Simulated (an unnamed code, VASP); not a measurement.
# SnO2: VASP beside the unnamed code

Aim: how closely do two programs agree when they are given the same cell, functional and k mesh? The cell is taken from a series of runs on this material, whose earlier steps may have relaxed, scaled, displaced or heated it; both programs get it as it stands.

Main program and level: unnamed code; plane waves, with VASP 6.6.1 beside it; PBE and PBE, spin-orbit coupling.

## (1) The structure

The cell holds 3 atoms: 1 Sn and 2 O. Cell: a = 3.227 Å, b = 3.227 Å, c = 17.020 Å, α = 90.0°, β = 90.0°, γ = 120.0°. Vacuum lies along c.

Coordinates:

```xyz
3
Lattice="3.2270 0.0000 0.0000 -1.6135 2.7947 0.0000 0.0000 0.0000 17.0200" Properties=species:S:1:pos:R:3
Sn    0.0000    0.0000    8.5100
O     1.6135    0.9316    9.5219
O     0.0000    1.8631    7.4981
```

## (2) VASP: single point, PBE

A single point takes one fixed geometry, so differences don't come from the geometry; what else differs is listed under the comparison.

Lines of VASP's logs that name or quote its potential files are left out.

The input, INCAR:

```
SYSTEM = SnO2
PREC = Accurate
ENCUT = 520
EDIFF = 1E-06
NELM = 120
ISMEAR = 0
SIGMA = 0.01
LREAL = .FALSE.
ALGO = Normal
GGA = PE
NBANDS = 19
LORBIT = 11
LWAVE = .FALSE.
LCHARG = .FALSE.
ISIF = 2
LASPH = .TRUE.
GGA_COMPAT = .FALSE.
EFERMI = MIDGAP
KPAR = 2
```

The input, POSCAR:

```
SnO2
1.0
    3.2270406535      0.0000000000      0.0000000000
   -1.6135203267      2.7946991850      0.0000000000
    0.0000000000      0.0000000000     17.0200000000
Sn O
1 2
Direct
    0.0000000000      0.0000000000      0.5000000000
    0.6666666667      0.3333333333      0.5594548960
    0.3333333333      0.6666666667      0.4405451040
```

The input, KPOINTS:

```
Automatic mesh
0
Gamma
9 9 1
0 0 0
```

PAW data sets: Sn_d and O (PBE family, release 64).

Command:

```bash
$ mpirun -np 2 vasp_std
```

Numbers of over 12 decimals in the logs are rounded to 6 here.

What it wrote:

```text
[banner, memory and clock lines left out]
running    2 mpi-ranks, on    1 nodes
 distrk:  each k-point on    1 cores,    2 groups
 distr:  one band on    1 cores,    1 groups

 POSCAR found type information on POSCAR SnO
 POSCAR found :  2 types and       3 ions
 LDA part: xc-table for (Slater+PW92), standard interpolation
 POSCAR, INCAR and KPOINTS ok, starting setup
 FFT: planning ... GRIDC
 FFT: planning ... GRID_SOFT
 FFT: planning ... GRID
 WAVECAR not read
 entering main loop
       N       E                     dE             d eps       ncg     rms          rms(c)
DAV:   1     0.267952118395E+03    0.26795E+03   -0.12669E+04   456   0.131E+03
DAV:   2     0.167685388590E+02   -0.25118E+03   -0.24230E+03   589   0.329E+02
DAV:   3    -0.200402614144E+02   -0.36809E+02   -0.36654E+02   574   0.146E+02
DAV:   4    -0.211577644559E+02   -0.11175E+01   -0.11165E+01   582   0.306E+01
DAV:   5    -0.211827043861E+02   -0.24940E-01   -0.24939E-01   593   0.434E+00    0.107E+01
DAV:   6    -0.181985013894E+02    0.29842E+01   -0.13846E+01   726   0.601E+01    0.447E+00
DAV:   7    -0.182033811501E+02   -0.48798E-02   -0.76460E-01   474   0.694E+00    0.222E+00
DAV:   8    -0.181845436668E+02    0.18837E-01   -0.75750E-02   547   0.286E+00    0.704E-01
DAV:   9    -0.181821585737E+02    0.23851E-02   -0.14097E-02   655   0.185E+00    0.967E-02
DAV:  10    -0.181827347031E+02   -0.57613E-03   -0.21379E-03   507   0.451E-01    0.391E-02
DAV:  11    -0.181827575037E+02   -0.22801E-04   -0.14687E-04   655   0.127E-01    0.180E-02
DAV:  12    -0.181827922899E+02   -0.34786E-04   -0.13581E-05   539   0.264E-02    0.963E-03
DAV:  13    -0.181828884094E+02   -0.96120E-04   -0.16186E-05   576   0.493E-02    0.847E-03
DAV:  14    -0.181829476507E+02   -0.59241E-04   -0.26770E-05   545   0.206E-02    0.604E-03
DAV:  15    -0.181829846466E+02   -0.36996E-04   -0.34587E-06   463   0.204E-02    0.246E-03
DAV:  16    -0.181830060902E+02   -0.21444E-04   -0.83715E-07   452   0.573E-03    0.235E-03
DAV:  17    -0.181830261218E+02   -0.20032E-04   -0.80055E-07   440   0.430E-03    0.554E-04
DAV:  18    -0.181830321665E+02   -0.60446E-05   -0.31893E-07   457   0.326E-03    0.472E-04
DAV:  19    -0.181830329884E+02   -0.82194E-06   -0.20226E-08   484   0.114E-03
   1 F= -.18183033E+02 E0= -.18183033E+02  d E =0.000000E+00
```

Parts of OUTCAR (step 2):

```text
ion  position               nearest neighbor table
   1  0.000  0.000  0.500-   2 2.12   3 2.12   3 2.12   2 2.12   2 2.12   3 2.12
   2  0.667  0.333  0.559-   1 2.12   1 2.12   1 2.12
   3  0.333  0.667  0.441-   1 2.12   1 2.12   1 2.12

  LATTYP: Found a hexagonal cell.
 ALAT       =     3.2270406535
 C/A-ratio  =     5.2741820843

 Subroutine GETGRP returns: Found 12 space group operations
 (whereof 12 operations were pure point group operations)

The static configuration has the point symmetry D_3d.

 Found     12 irreducible k-points:

   k-points           NKPTS =     12   k-points in BZ     NKDIM =     12   number of bands    NBANDS=     19

   dimension x,y,z NGX =    24 NGY =   24 NGZ =  128
   dimension x,y,z NGXF=    48 NGYF=   48 NGZF=  256

   ENCUT  =  520.0 eV  38.22 Ry    6.18 a.u.   6.00  6.00 31.65*2*pi/ulx,y,z

   NELECT =      26.0000    total number of electrons

 k-points in reciprocal lattice and weights: Automatic mesh
   0.00000000  0.00000000  0.00000000       0.012
   0.11111111  0.00000000  0.00000000       0.074
   0.22222222  0.00000000  0.00000000       0.074
   0.33333333  0.00000000  0.00000000       0.074
   0.44444444  0.00000000  0.00000000       0.074
   0.11111111  0.11111111  0.00000000       0.074
   0.22222222  0.11111111  0.00000000       0.148
   0.33333333  0.11111111  0.00000000       0.148
   0.44444444  0.11111111  0.00000000       0.074
   0.22222222  0.22222222  0.00000000       0.074
   0.33333333  0.22222222  0.00000000       0.148
   0.33333333  0.33333333  0.00000000       0.025

 average (electrostatic) potential at core
       1-110.1740       2 -78.4182       3 -78.4182

 E-fermi :  -3.7784

 k-point     1 :       0.0000    0.0000    0.0000
  band No.  band energies     occupation
    ...
      9      -6.2366      2.00000
     10      -6.2366      2.00000
     11      -5.7995      2.00000
     12      -5.7995      2.00000
     13      -5.6362      2.00000
     14      -2.4790      0.00000
     15       0.6783      0.00000
     16       2.9854      0.00000
     17       3.1509      0.00000
     18       3.9844      0.00000
    ...

 k-point     2 :       0.1111    0.0000    0.0000
  band No.  band energies     occupation
    ...
      9      -6.8193      2.00000
     10      -6.5445      2.00000
     11      -6.0976      2.00000
     12      -5.6637      2.00000
     13      -5.3773      2.00000
     14      -1.8970      0.00000
     15       1.0988      0.00000
     16       3.1719      0.00000
     17       3.3978      0.00000
     18       4.1428      0.00000
    ...

 k-point     3 :       0.2222    0.0000    0.0000
  band No.  band energies     occupation
    ...
      9      -7.7718      2.00000
     10      -7.0872      2.00000
     11      -6.3062      2.00000
     12      -5.5367      2.00000
     13      -5.2481      2.00000
     14      -0.7810      0.00000
     15       1.8793      0.00000
     16       3.6061      0.00000
     17       4.1308      0.00000
     18       4.4694      0.00000
    ...

  Total        0.2107211      0.2107211      0.0472264      0.0000000      0.0000000      0.0000000
  in kB        2.1994780      2.1994780      0.4929429      0.0000000      0.0000000      0.0000000
  external PRESSURE =       1.6306330 kB  Pullay stress =       0.0000000 kB

  energy-cutoff  :      520.00
  volume of cell :      153.50
      direct lattice vectors                 reciprocal lattice vectors
     3.227040654  0.000000000  0.000000000     0.309881439  0.178910132  0.000000000
    -1.613520327  2.794699185  0.000000000     0.000000000  0.357820264  0.000000000
     0.000000000  0.000000000 17.020000000     0.000000000  0.000000000  0.058754407

 POSITION                                       TOTAL-FORCE (eV/Angst)
 -----------------------------------------------------------------------------------
      0.00000      0.00000      8.51000        -0.000000      0.000000      0.000000
      1.61352      0.93157      9.52192         0.000000     -0.000000      0.050329
     -0.00000      1.86313      7.49808        -0.000000      0.000000     -0.050329
 -----------------------------------------------------------------------------------
    total drift:                                0.000000      0.000000      0.000000

  FREE ENERGIE OF THE ION-ELECTRON SYSTEM (eV)
  ---------------------------------------------------
  free  energy   TOTEN  =       -18.1830329884 eV

  energy  without entropy=      -18.1830329884  energy(sigma->0) =      -18.18303299

 total charge
# of ion       s       p       d       tot
------------------------------------------
    1        0.917   1.031  10.303  12.251
    2        1.576   3.420   0.000   4.997
    3        1.576   3.420   0.000   4.997
--------------------------------------------------
tot          4.070   7.872  10.303  22.244

[... 3 further parts left out ...]
```

## (3) the unnamed code: single point, PBE

The unnamed code runs on its default PAW (the set named soft_2) files.

The same cell, functional and mesh now go to the unnamed code, which takes its cutoff from its data sets.

The input, input.yaml:

```yaml
crystal:
  lattice:
    - [3.2270406535, 0.0, 0.0]
    - [-1.6135203267, 2.794699185, 0.0]
    - [0.0, 0.0, 17.02]
  atoms:
    - { symbol: Sn, position: [0.0, 0.0, 0.5] }
    - { symbol: O, position: [0.6666666667, 0.3333333333, 0.559454896] }
    - { symbol: O, position: [0.3333333333, 0.6666666667, 0.440545104] }
kpoints:
  mp_grid: { grid: [9, 9, 1] }
scf:
  occupations: { method: fixed }
hamiltonian:
  xc: pbe
  pseudopotentials: { kind: paw }
output:
  optics:
    e_range: [0, 12]
    de: 0.05
    sigma: 0.05
    nscf_kmesh: { grid: [18, 18, 1] }
    bands: { spectra_wanted_up_to: 12 }
```

Command:

```bash
$ dft run input.yaml --threads 4 --pin off --max-ram 8192MiB --backend cpu --events-out ev --progress --plain --runs-dir out
```

What it wrote:

```text
Engine: dft, x86_64-unknown-linux-gnu
Pseudopotentials: kind: paw
Pseudopotential: Sn, paw, valence charge 14, recommended cutoff 420 eV (normal), Sn.paw
Pseudopotential: O, paw, valence charge 6, recommended cutoff 420 eV (normal), O.paw
Functional definition: PBE
  parameter kappa = 0.804
  parameter beta = 0.066725
  exchange = pbe_x(kappa = kappa, mu = beta*pi^2/3)
  correlation = pbe_c(beta = beta)
Crystal: 3 atoms, lattice volume = 153.497 Å³
Basis set: ecut = 420 eV, 3069 PW (Γ)
Bands: 17, of which v1, the nominal top of the filled ones, is band 13 counted from 1 (12 counted from 0)
Symmetry: 12 space group operations
Space group: P-3m1 (ITA 164), of the structure as read, at distance tolerance 5.4e-5 Å
k-points: 12 of 81
Non-local potential: Sn, projectors of the file, l = 0: 2, l = 1: 2, l = 2: 2, l = 3: 2
Non-local potential: O, projectors of the file, l = 0: 2, l = 1: 2, l = 2: 1
PAW form: soft (Blöchl's): semilocal exchange-correlation on the pseudo side does not see the compensation charge
PAW one-centre angular grid: Sn, 590 points (default); XC on 64 Gauss nodes
PAW one-centre angular grid: O, 110 points (default); XC on 64 Gauss nodes
Initial density: superposition of atomic densities (neutral atoms: chi_scale 0, normalization atom), corrected by the library's trained network
Initial wavefunctions: pseudopotential atomic-orbital guess
Functional: x = pbe(κ = 0.804, μ = 0.219515), c = pbe(β = 0.066725)
SCF iter   1: F=—  HF=-7158.521192 eV  |F-HF|=—  |Δ(HF+E_count)|=         —  Δρ=1.57e-3  dr2=2.54e-3  ethr=1.77e-3  ⟨swp⟩=5.6  Hψ=1032  notcnv=0  defer=22
preconditioner: auto → none  [insulator: Δε(μ)=2.611 eV  Ē_g=19.190 eV  n_scr=10 (ndim 8)  ℏωp=15.3 eV  f_vac=0.720  ε∞_Penn≈1.6]
SCF iter   2: F=—  HF=-7158.521522 eV  |F-HF|=—  |Δ(HF+E_count)|=   3.30e-4  Δρ=9.67e-4  dr2=6.96e-4  ethr=9.75e-6  ⟨swp⟩=3.5  Hψ=588  notcnv=0  defer=24
SCF iter   3: F=—  HF=-7158.521455 eV  |F-HF|=—  |Δ(HF+E_count)|=   6.66e-5  Δρ=3.82e-4  dr2=9.88e-5  ethr=2.68e-6  ⟨swp⟩=2.2  Hψ=322  notcnv=0  defer=24
SCF iter   4: F=—  HF=-7158.521541 eV  |F-HF|=—  |Δ(HF+E_count)|=   8.54e-5  Δρ=1.27e-4  dr2=1.13e-5  ethr=3.80e-7  ⟨swp⟩=2.2  Hψ=306  notcnv=0  defer=24
SCF iter   5: F=—  HF=-7158.521573 eV  |F-HF|=—  |Δ(HF+E_count)|=   3.27e-5  Δρ=2.80e-5  dr2=7.63e-7  ethr=4.36e-8  ⟨swp⟩=2.1  Hψ=302  notcnv=0  defer=24
SCF iter   6: F=—  HF=-7158.521551 eV  |F-HF|=—  |Δ(HF+E_count)|=   2.20e-5  Δρ=6.74e-6  dr2=6.60e-8  ethr=2.94e-9  ⟨swp⟩=2.2  Hψ=371  notcnv=0  defer=24
SCF iter   7: F=—  HF=-7158.521551 eV  |F-HF|=—  |Δ(HF+E_count)|=   1.82e-8  Δρ=2.79e-6  dr2=1.08e-8  ethr=2.54e-10  ⟨swp⟩=2.1  Hψ=357  notcnv=0  defer=24
SCF iter   8: F=—  HF=-7158.521551 eV  |F-HF|=—  |Δ(HF+E_count)|=   5.04e-9  Δρ=4.00e-7  dr2=1.90e-10  ethr=4.16e-11  ⟨swp⟩=2.2  Hψ=336  notcnv=0  defer=24
SCF iter   9: F=—  HF=-7158.521551 eV  |F-HF|=—  |Δ(HF+E_count)|=  7.91e-11  Δρ=8.51e-8  dr2=1.03e-11  ethr=1.00e-12  ⟨swp⟩=2.0  Hψ=360  notcnv=0  defer=24
SCF iter  10: F=-7158.521551 eV  HF=-7158.521551 eV  |F-HF|=3.64e-12  |Δ(HF+E_count)|=  7.28e-12  Δρ=2.56e-9  dr2=1.84e-14  ethr=1.00e-12  ⟨swp⟩=9.2  Hψ=886  notcnv=0
SCF 1 converged in 10 iterations: F = -7158.521551 eV  dr2 = 1.84e-14
  greatest PAW one-centre occupation: 0.996 electrons in one spin orbital (limit 2), on the Sn atom at site 0 (counted from 0), in its partial waves of l = 2
NSCF: frozen V_eff on 37 k-points
NSCF: frozen V_eff on 1 k-points
[...]
output.optics: what the bands over the 29 summed would add to eps1, eps2 and the energy-loss function is held between a lower and an upper bound (11 Lanczos steps). eps1, eps2 and their loss function (loss_summed_bands) are given on every row as the summed bands alone make them. Along an axis, on a row where the two bounds hold the loss function to about 1 % of the greater of itself and 0.5 % of |1/eps|, its cell (loss_completed) is given, with the completed eps1 and eps2 that it is formed of (a cell that is left empty reads nan in the table and null in the record). The two bounds hold it so along every axis on all 241 rows up to 12.000 eV. [rest of the remark cut]
SCF converged after 10 iterations
Free energy (F): -7158.521551 eV
Harris-Foulkes:  -7158.521551 eV  (|F-HF|=3.64e-12)
Internal energy: -7158.521551 eV  (E = F + TS)
E sigma→0 (E₀):  -7158.521551 eV
Fermi energy:    -4.283166 eV
--- Per-component energies (eV) ---
  E_band       = -398.805988
  E_kinetic    = 537.633338
  E_local      = -14569.543810  (includes V_loc(G=0)·N_el)
  E_nonlocal   = 66.363723
  E_hartree    = 7144.986733
  E_xc         = -526.977540
  E_vxc        = -281.120089  (∫ρ·V_xc dr)
  E_paw        = -4462.364476  (= ΣΔE_a)
  E_vpaw       = -442.117450  (= ΣTr[D̂ρ^β])
  E_aug_tail   = 0.004822  (compensation charges beyond the density's cutoff)
  E_ewald      = 4651.375659
  E_smearing   = -0.000000  (= −TS)
  E_closure    = -0.000000  (closes the sum)
  Σ components = -7158.521551   (vs F -7158.521551, Δ=0.00e0)
--- Band table (eV; the first three rows and the last of 12) ---
  k-point 0: bands = [... 9 lower, -5.4323, -4.9964, -4.9964, -4.8344, -1.6608, 1.4789, 3.7512, 3.9247]
  k-point 1: bands = [... 9 lower, -5.7400, -5.2936, -4.8606, -4.5784, -1.0808, 1.8998, 3.9404, 4.1720]
  k-point 2: bands = [... 9 lower, -6.2821, -5.5070, -4.7339, -4.4520, 0.0327, 2.6828, 4.3898, 4.9054]
  k-point 11: bands = [... 9 lower, -7.7619, -6.7992, -4.4206, -4.4206, 1.9600, 5.5380, 6.0264, 6.0264]
```

The job ended after 10 s (4 threads of AMD EPYC 7B13 (Zen 3), shared host; peak memory 0.8 GiB).

The column dr2 measures how far the density is from self-consistency, as an energy; F and HF (Harris–Foulkes) agree once it is small.

## (4) Differences

Known differences besides the potentials themselves: fixed occupations in the unnamed code, narrow Gaussian smearing in VASP; the cutoff is 420 eV in the unnamed code and 520 eV in VASP. Total energies have different zeros and are not compared.

The two programs side by side:

```tsv
quantity	unnamed code	VASP	difference
gap on the k mesh (eV)	2.622	2.599	+0.023
```

A gap on the mesh is an upper bound, since the band edges may lie between its points. Where the cell holds vacuum, a pressure given here is an average over it and none of the material.

[end of part 1 of 2]

[Lines on the potential files, build, host, timing and source positions are cut from VASP's logs without a mark.]

[Logs are printed without paths, hosts, clocks, repeated set-up lines and the standing remarks that a program may print on its own settings, such as how far it seeks lower states.]

[Hosts, paths, dates, database ids (printed as entryN), source tags and the programs' standing remarks are cut or masked in the printed files.]

[VASP runs that did not converge can be left out without a line of their own.]
